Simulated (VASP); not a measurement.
Wanted: the native input for a VASP 6.6.1 run.

```yaml
Task: electric field gradients
Functional: PBEsol
Potentials_or_basis: VASP PAW PBE potentials, release 64 (Ti_sv, Cd)
Cutoff: 520 eV
k_mesh: 11 × 11 × 4
Occupations: fermi-dirac, width 0.08 eV
Spin: no spin polarisation
Dipole_correction: no
Further_INCAR_settings: ALGO = Normal; EDIFF = 1e-08; NBANDS = 32
```

The structure of TiCd lies in POSCAR:

```
TiCd
1.0
    2.9620800000      0.0000000000      0.0000000000
    0.0000000000      2.9620800000      0.0000000000
    0.0000000000      0.0000000000      8.9540000000
Ti Cd
2 2
Direct
    0.0000000000      0.5000000000      0.6080000000
    0.5000000000      0.0000000000      0.3920000000
    0.0000000000      0.5000000000      0.1300000000
    0.5000000000      0.0000000000      0.8700000000
```

This cell differs from its parent crystal: equal xx and yy strain of +2 %.

The input as run:

INCAR

```
ALGO = Normal
EDIFF = 1E-8
ENCUT = 520
GGA = PS
ISIF = 2
ISMEAR = -1
LASPH = T
LCHARG = F
LEFG = T
LREAL = F
LWAVE = F
NBANDS = 32
NELM = 80
PREC = Accurate
SIGMA = 0.08
```

KPOINTS

```
k-points
0
Gamma
  11 11 4
```

Potentials or basis: VASP PAW PBE potentials, release 64 (Ti_sv, Cd).

Command:

```sh
$ cat potpaw_PBE.64/Ti_sv/POTCAR potpaw_PBE.64/Cd/POTCAR > POTCAR
$ mpirun -np 1 vasp_std > vasp.out
```

Results of the run:

```yaml
Pressure: -6.1 GPa
Largest_force: 0.238 eV/Å
Band_gap_on_the_k_mesh: zero (bands 24 and 25 overlap by 0.51 eV)
Largest_electric_field_gradient_by_atom: Ti +0.4; Cd -35.5 V/Å²
```

Caveat: the cell differs from its parent crystal (equal xx and yy strain of +2 %); without QUAD_EFG the Cq values of the log hold for a quadrupole moment of 1 mb, not for the nuclei; the PAW data sets were made with another functional, which shifts forces and pressure a little.

It took 3.4 min on 1 thread of Intel(R) Xeon(R) Platinum 8259CL CPU @ 2.50GHz (Skylake/Cascade Lake), with other jobs on the host, peak memory 0.27 GiB.
